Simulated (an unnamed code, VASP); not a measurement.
# Cross-check of K2Te between VASP and the unnamed code, part 2 of 2

Aim: how closely do two programs agree when they are given the same cell, functional and k mesh?

VASP 6.6.1 and the unnamed code.

So far: Set-up; the unnamed code: elastic constants, LDA.

### 3. VASP: elastic constants, LDA

Level of this step: LDA; plane waves and PAW (Te, K_sv) (VASP).

The same cell, functional (in two slightly different forms), mesh and smearing now go to VASP, with its own data sets and cutoff.

Lines of VASP's logs that name or quote its potential files are left out.

File INCAR:

```
SYSTEM = K2Te
PREC = Accurate
ENCUT = 700
EDIFF = 1E-08
NELM = 100
ISMEAR = 0
SIGMA = 0.03
LREAL = .FALSE.
ALGO = Normal
GGA = CA
NBANDS = 18
LORBIT = 11
LWAVE = .FALSE.
LCHARG = .FALSE.
KPAR = 4
IBRION = 6
NFREE = 2
POTIM = 0.015
ISIF = 3
NSW = 1
```

File POSCAR:

```
K2Te
1.0
    0.0000000000      3.9671937706      3.9671937706
    3.9671937706      0.0000000000      3.9671937706
    3.9671937706      3.9671937706      0.0000000000
Te K
1 2
Direct
    0.0000000000      0.0000000000      0.0000000000
    0.7500000000      0.7500000000      0.7500000000
    0.2500000000      0.2500000000      0.2500000000
```

File KPOINTS:

```
Automatic mesh
0
Gamma
6 6 6
0 0 0
```

The projector-augmented-wave data sets are Te and K_sv (LDA family, release 64).

Launch:

```
> mpirun -np 4 vasp_std
```

Numbers of over 12 decimals in the logs are rounded to 6 here.

Output:

```text
[banner, memory and clock lines left out]
running    4 mpi-ranks, on    1 nodes
 distrk:  each k-point on    1 cores,    4 groups
 distr:  one band on    1 cores,    1 groups

 POSCAR found type information on POSCAR TeK
 POSCAR found :  2 types and       3 ions
 LDA part: xc-table for (Slater(with rela. corr.)+CA(PZ))
 , standard interpolation
 POSCAR, INCAR and KPOINTS ok, starting setup
 FFT: planning ... GRIDC
 FFT: planning ... GRID_SOFT
 FFT: planning ... GRID
 WAVECAR not read
 entering main loop
       N       E                     dE             d eps       ncg     rms          rms(c)
DAV:   1     0.184933903318E+03    0.18493E+03   -0.11759E+04   576   0.139E+03
DAV:   2     0.673474576354E+01   -0.17820E+03   -0.17366E+03   618   0.368E+02
DAV:   3    -0.891308990654E+01   -0.15648E+02   -0.15597E+02   940   0.810E+01
DAV:   4    -0.988754306117E+01   -0.97445E+00   -0.97323E+00   928   0.154E+01
DAV:   5    -0.991395129372E+01   -0.26408E-01   -0.26407E-01   884   0.219E+00    0.545E+00
DAV:   6    -0.935554189958E+01    0.55841E+00   -0.11535E+00   634   0.339E+00    0.425E+00
DAV:   7    -0.925410996444E+01    0.10143E+00   -0.70038E-01   760   0.240E+00    0.220E+00
DAV:   8    -0.925869993332E+01   -0.45900E-02   -0.11482E-01   664   0.159E+00    0.494E-01
DAV:   9    -0.925575781093E+01    0.29421E-02   -0.17429E-02   734   0.483E-01    0.166E-01
DAV:  10    -0.925644680855E+01   -0.68900E-03   -0.13389E-03   736   0.150E-01    0.527E-02
DAV:  11    -0.925653582794E+01   -0.89019E-04   -0.44743E-04   718   0.776E-02    0.397E-02
DAV:  12    -0.925654215901E+01   -0.63311E-05   -0.32346E-05   908   0.229E-02    0.181E-02
DAV:  13    -0.925654752434E+01   -0.53653E-05   -0.48550E-06   664   0.871E-03    0.283E-03
DAV:  14    -0.925654757241E+01   -0.48076E-07   -0.14706E-07   896   0.306E-03    0.145E-03
DAV:  15    -0.925654758354E+01   -0.11123E-07   -0.12121E-08   620   0.647E-04    0.699E-04
DAV:  16    -0.925654758381E+01   -0.27558E-09   -0.11095E-09   502   0.280E-04
   1 F= -.92565476E+01 E0= -.92565476E+01  d E =-.112151E-10
[... from here on, the cycles between the ionic steps are left out ...]
   2 F= -.92544423E+01 E0= -.92544423E+01  d E =-.534210E-21
   3 F= -.92539279E+01 E0= -.92539279E+01  d E =-.561994E-18
   9 F= -.92555190E+01 E0= -.92555190E+01  d E =-.577213E-25
  10 F= -.92555189E+01 E0= -.92555189E+01  d E =-.729641E-25
  11 F= -.92555190E+01 E0= -.92555190E+01  d E =-.346361E-25
  12 F= -.92555190E+01 E0= -.92555190E+01  d E =-.372272E-25
  13 F= -.92555190E+01 E0= -.92555190E+01  d E =-.248211E-25
  14 F= -.92562826E+01 E0= -.92562826E+01  d E =-.156982E-24
  15 F= -.92562826E+01 E0= -.92562826E+01  d E =-.158074E-24
  16 F= -.92563694E+01 E0= -.92563694E+01  d E =-.422350E-27
 Finite differences progress:
  Degree of freedom:   8/  8
  Displacement:        1/  2
  Total:              15/ 16
 bond charge predicted
       N       E                     dE             d eps       ncg     rms          rms(c)
DAV:   1    -0.925412150002E+01    0.22479E-02   -0.14414E+00  1686   0.732E+00    0.161E-01
DAV:   2    -0.925630055570E+01   -0.21791E-02   -0.23810E-02  1840   0.115E+00    0.704E-02
DAV:   3    -0.925637292330E+01   -0.72368E-04   -0.93872E-04  2834   0.156E-01    0.470E-02
DAV:   4    -0.925636869749E+01    0.42258E-05   -0.25273E-05  2202   0.450E-02    0.187E-02
DAV:   5    -0.925636962725E+01   -0.92976E-06   -0.64807E-06  2282   0.192E-02    0.514E-03
DAV:   6    -0.925636936673E+01    0.26052E-06   -0.14951E-06  2168   0.110E-02    0.173E-03
DAV:   7    -0.925636936805E+01   -0.13254E-08   -0.15375E-07  2344   0.326E-03    0.794E-04
DAV:   8    -0.925636937017E+01   -0.21159E-08   -0.86135E-09  1530   0.707E-04
  17 F= -.92563694E+01 E0= -.92563694E+01  d E =-.419846E-27
 Finite differences progress:
  Degree of freedom:   8/  8
  Displacement:        2/  2
  Total:              16/ 16
```

Parts of OUTCAR (step 3):

```text
ion  position               nearest neighbor table
   1  0.000  0.000  0.000-   2 3.44   2 3.44   2 3.44   2 3.44   3 3.44   3 3.44   3 3.44   3 3.44

  LATTYP: Found a face centered cubic cell.
 ALAT       =     7.9343875412

 Subroutine GETGRP returns: Found 48 space group operations
 (whereof 48 operations were pure point group operations)

The static configuration has the point symmetry O_h .

 Found     16 irreducible k-points:

   k-points           NKPTS =     16   k-points in BZ     NKDIM =     16   number of bands    NBANDS=     18

   dimension x,y,z NGX =    48 NGY =   48 NGZ =   48
   dimension x,y,z NGXF=    96 NGYF=   96 NGZF=   96

   ENCUT  =  700.0 eV  51.45 Ry    7.17 a.u.  12.10 12.10 12.10*2*pi/ulx,y,z

   NELECT =      24.0000    total number of electrons

 k-points in reciprocal lattice and weights: Automatic mesh
   0.00000000  0.00000000  0.00000000       0.005
   0.16666667  0.00000000  0.00000000       0.037
   0.33333333  0.00000000  0.00000000       0.037
   0.50000000  0.00000000  0.00000000       0.019
   0.16666667  0.16666667  0.00000000       0.028
   0.33333333  0.16666667  0.00000000       0.111
   0.50000000  0.16666667  0.00000000       0.111
  -0.33333333  0.16666667  0.00000000       0.111
  -0.16666667  0.16666667  0.00000000       0.056
[...]
-0.33333333  0.33333333  0.16666667       0.111
  -0.33333333  0.50000000  0.16666667       0.056

 average (electrostatic) potential at core
       1 -92.6932       2 -36.0361       3 -36.0361

 E-fermi :   0.1258

 k-point     1 :       0.0000    0.0000    0.0000
  band No.  band energies     occupation
    ...
      8     -12.7663      2.00000
      9      -8.7449      2.00000
     10      -0.2025      2.00000
     11      -0.1999      2.00000
     12      -0.1973      2.00000
     13       2.0506      0.00000
     14       4.7528      0.00000
     15       4.7529      0.00000
     16       6.5922      0.00000
     17       6.6007      0.00000
    ...

 k-point     2 :       0.1667    0.0000    0.0000
  band No.  band energies     occupation
    ...
      8     -12.7772      2.00000
      9      -8.6982      2.00000
     10      -0.4682      2.00000
     11      -0.1792      2.00000
     12      -0.1767      2.00000
     13       2.6339      0.00000
     14       4.7466      0.00000
     15       4.7496      0.00000
     16       6.2018      0.00000
     17       6.3561      0.00000
    ...

 k-point     3 :       0.3333    0.0000    0.0000
  band No.  band energies     occupation
    ...
      8     -12.8059      2.00000
      9      -8.6065      2.00000
     10      -0.7977      2.00000
     11      -0.1332      2.00000
     12      -0.1327      2.00000
     13       3.5503      0.00000
     14       4.7934      0.00000
     15       4.8016      0.00000
     16       5.1484      0.00000
     17       6.3998      0.00000
    ...

  Total        0.0155478      0.0157870      0.0157870      0.0000000     -0.0278562      0.0000000
  in kB        0.1994796      0.2025484      0.2025484      0.0000000     -0.3573979      0.0000000
  external PRESSURE =       0.2015255 kB  Pullay stress =       0.0000000 kB

  energy-cutoff  :      700.00
  volume of cell :      124.88
      direct lattice vectors                 reciprocal lattice vectors
     0.000000000  3.967193771  3.967193771    -0.126033672  0.126033672  0.126033672
     3.967193771  0.000000000  3.967193771     0.126033672 -0.126033672  0.126033672
     3.967193771  3.967193771  0.000000000     0.126033672  0.126033672 -0.126033672

 POSITION                                       TOTAL-FORCE (eV/Angst)
 -----------------------------------------------------------------------------------
      0.00000      0.00000      0.00000        -0.017630     -0.000000     -0.000000
      5.93579      5.95079      5.95079         0.023698      0.000000      0.000000
      1.98360      1.98360      1.98360        -0.006068      0.000000      0.000000
 -----------------------------------------------------------------------------------
    total drift:                                0.000020      0.000000      0.000000

  FREE ENERGIE OF THE ION-ELECTRON SYSTEM (eV)
  ---------------------------------------------------
  free  energy   TOTEN  =        -9.2563693702 eV

  energy  without entropy=       -9.2563693702  energy(sigma->0) =       -9.25636937

  SYMMETRIZED ELASTIC MODULI (kBar)
 Direction    XX          YY          ZZ          XY          YZ          ZX
 --------------------------------------------------------------------------------
 XX         269.3256    118.6144    118.6144      0.0000      0.0000     -0.0000
 YY         118.6144    269.3256    118.6144     -0.0000     -0.0000     -0.0000
 ZZ         118.6144    118.6144    269.3256     -0.0000      0.0000     -0.0000
 XY           0.0000     -0.0000     -0.0000    117.7599      0.0000      0.0000
 YZ           0.0000     -0.0000      0.0000      0.0000    117.7599     -0.0000
 ZX          -0.0000     -0.0000     -0.0000      0.0000     -0.0000    117.7599
 --------------------------------------------------------------------------------

 Eigenvectors and eigenvalues of the dynamical matrix
 ----------------------------------------------------

   1 f  =    3.526947 THz    22.160464 2PiTHz  117.646301 cm-1    14.586276 meV
             X         Y         Z           dx          dy          dz
      0.000000  0.000000  0.000000    -0.000000   -0.000000   -0.000000
      5.950791  5.950791  5.950791    -0.337074   -0.613302    0.101200
      1.983597  1.983597  1.983597     0.337074    0.613302   -0.101200

   2 f  =    3.526947 THz    22.160464 2PiTHz  117.646301 cm-1    14.586276 meV
             X         Y         Z           dx          dy          dz
      0.000000  0.000000  0.000000    -0.000000    0.000000   -0.000000
      5.950791  5.950791  5.950791    -0.587252    0.351938    0.176847
      1.983597  1.983597  1.983597     0.587252   -0.351938   -0.176847

   3 f  =    3.526947 THz    22.160464 2PiTHz  117.646301 cm-1    14.586276 meV
             X         Y         Z           dx          dy          dz
      0.000000  0.000000  0.000000     0.000000   -0.000000    0.000000
      5.950791  5.950791  5.950791     0.203755   -0.000255    0.677114
      1.983597  1.983597  1.983597    -0.203755    0.000255   -0.677114

   4 f  =    3.443842 THz    21.638300 2PiTHz  114.874220 cm-1    14.242582 meV
             X         Y         Z           dx          dy          dz
      0.000000  0.000000  0.000000    -0.002524    0.616357    0.000268
      5.950791  5.950791  5.950791     0.002280   -0.556816   -0.000242
      1.983597  1.983597  1.983597     0.002280   -0.556816   -0.000242

   5 f  =    3.443842 THz    21.638300 2PiTHz  114.874220 cm-1    14.242582 meV
             X         Y         Z           dx          dy          dz
      0.000000  0.000000  0.000000    -0.554427   -0.002153   -0.269273
      5.950791  5.950791  5.950791     0.500869    0.001945    0.243261
      1.983597  1.983597  1.983597     0.500869    0.001945    0.243261

   6 f  =    3.443842 THz    21.638300 2PiTHz  114.874220 cm-1    14.242582 meV
             X         Y         Z           dx          dy          dz
      0.000000  0.000000  0.000000    -0.269270   -0.001344    0.554431
      5.950791  5.950791  5.950791     0.243258    0.001214   -0.500872
      1.983597  1.983597  1.983597     0.243258    0.001214   -0.500872

   7 f/i=    0.000237 THz     0.001487 2PiTHz    0.007895 cm-1     0.000979 meV
             X         Y         Z           dx          dy          dz
      0.000000  0.000000  0.000000     0.781262    0.098611    0.002105
      5.950791  5.950791  5.950791     0.432401    0.054578    0.001165
      1.983597  1.983597  1.983597     0.432401    0.054578    0.001165

   8 f/i=    0.000237 THz     0.001487 2PiTHz    0.007895 cm-1     0.000979 meV
             X         Y         Z           dx          dy          dz
      0.000000  0.000000  0.000000     0.007831   -0.045262   -0.786122
      5.950791  5.950791  5.950791     0.004334   -0.025051   -0.435091
      1.983597  1.983597  1.983597     0.004334   -0.025051   -0.435091

   9 f/i=    0.000237 THz     0.001487 2PiTHz    0.007895 cm-1     0.000979 meV
             X         Y         Z           dx          dy          dz
      0.000000  0.000000  0.000000    -0.098322    0.779952   -0.045886
      5.950791  5.950791  5.950791    -0.054418    0.431677   -0.025396
      1.983597  1.983597  1.983597    -0.054418    0.431677   -0.025396

 ELASTIC MODULI CONTR FROM IONIC RELAXATION (kBar)
 Direction    XX          YY          ZZ          XY          YZ          ZX
 --------------------------------------------------------------------------------
 XX          -0.0000     -0.0000     -0.0000     -0.0000     -0.0000      0.0000
 YY          -0.0000     -0.0000     -0.0000     -0.0000     -0.0000      0.0000
 ZZ          -0.0000     -0.0000     -0.0000      0.0000     -0.0000      0.0000
 XY          -0.0000     -0.0000      0.0000    -44.3788     -0.0000     -0.0000
 YZ          -0.0000     -0.0000     -0.0000     -0.0000    -44.3788      0.0000
 ZX           0.0000      0.0000      0.0000     -0.0000      0.0000    -44.3788
 --------------------------------------------------------------------------------

 TOTAL ELASTIC MODULI (kBar)
 Direction    XX          YY          ZZ          XY          YZ          ZX
 --------------------------------------------------------------------------------
 XX         269.3256    118.6144    118.6144      0.0000      0.0000      0.0000
 YY         118.6144    269.3256    118.6144     -0.0000     -0.0000     -0.0000
 ZZ         118.6144    118.6144    269.3256     -0.0000     -0.0000      0.0000
 XY           0.0000     -0.0000     -0.0000     73.3811     -0.0000     -0.0000
 YZ           0.0000     -0.0000     -0.0000     -0.0000     73.3811      0.0000
 ZX           0.0000     -0.0000      0.0000     -0.0000      0.0000     73.3811
 --------------------------------------------------------------------------------

 total charge
# of ion       s       p       d       tot
------------------------------------------
    1        1.344   2.122   0.001   3.466
    2        1.967   5.561   0.034   7.561
    3        1.967   5.561   0.034   7.561
--------------------------------------------------
tot          5.277  13.243   0.069  18.589

[... 3 further parts left out ...]
```

CONTCAR:

```
K2Te
   1.00000000000000
     0.0000000000000000    3.9671937705999998    3.9671937705999998
     3.9671937705999998    0.0000000000000000    3.9671937705999998
     3.9671937705999998    3.9671937705999998    0.0000000000000000
  Te              K
     1     2
Direct
     0.0000000000000000    0.0000000000000000    0.0000000000000000
     0.7518905050858823    0.7481094949141177    0.7481094949141176
     0.2500000000000000    0.2500000000000000    0.2500000000000000
```

The last energy, forces, stress and levels in OUTCAR belong to the last displaced cell, not to the cell of POSCAR.

### 4. Side by side

Known differences besides the PAW data sets themselves: the two LDA forms differ slightly; the data sets hold 34 valence electrons in the unnamed code (default PAW (the set named soft_2) files) and 24 in VASP; the cutoff is 420 eV in the unnamed code and 700 eV in VASP; the unnamed code makes its cores anew for this functional, VASP keeps those of its LDA data sets. Total energies have different zeros and are not compared.

Both answers:

```tsv
quantity	unnamed code	VASP	difference
C11 (GPa)	26.7	26.9	-0.89 %
C22 (GPa)	26.7	26.9	-0.89 %
C33 (GPa)	26.7	26.9	-0.89 %
C12 (GPa)	11.5	11.9	-3.20 %
C13 (GPa)	11.5	11.9	-3.20 %
C23 (GPa)	11.5	11.9	-3.20 %
C44 (GPa)	7.4	7.3	+0.41 %
C55 (GPa)	7.4	7.3	+0.41 %
C66 (GPa)	7.4	7.3	+0.41 %
```

### 5. What came out

```json
{
 "difference in C12 (elastic constants, LDA)": "-3.2 %"
}
```

The difference in C12 is -3.2 % (elastic constants, LDA), within the 5 % picked in this series as the mark of a large difference. How closely two codes agree says nothing of how well the functional describes the real material.

[Lines on the potential files, build, host, timing and source positions are cut from VASP's logs without a mark.]

[Logs are printed without paths, hosts, clocks, repeated set-up lines and the standing remarks that a program may print on its own settings, such as how far it seeks lower states.]

[Hosts, paths, dates, database ids (printed as entryN), source tags and the programs' standing remarks are cut or masked in the printed files.]
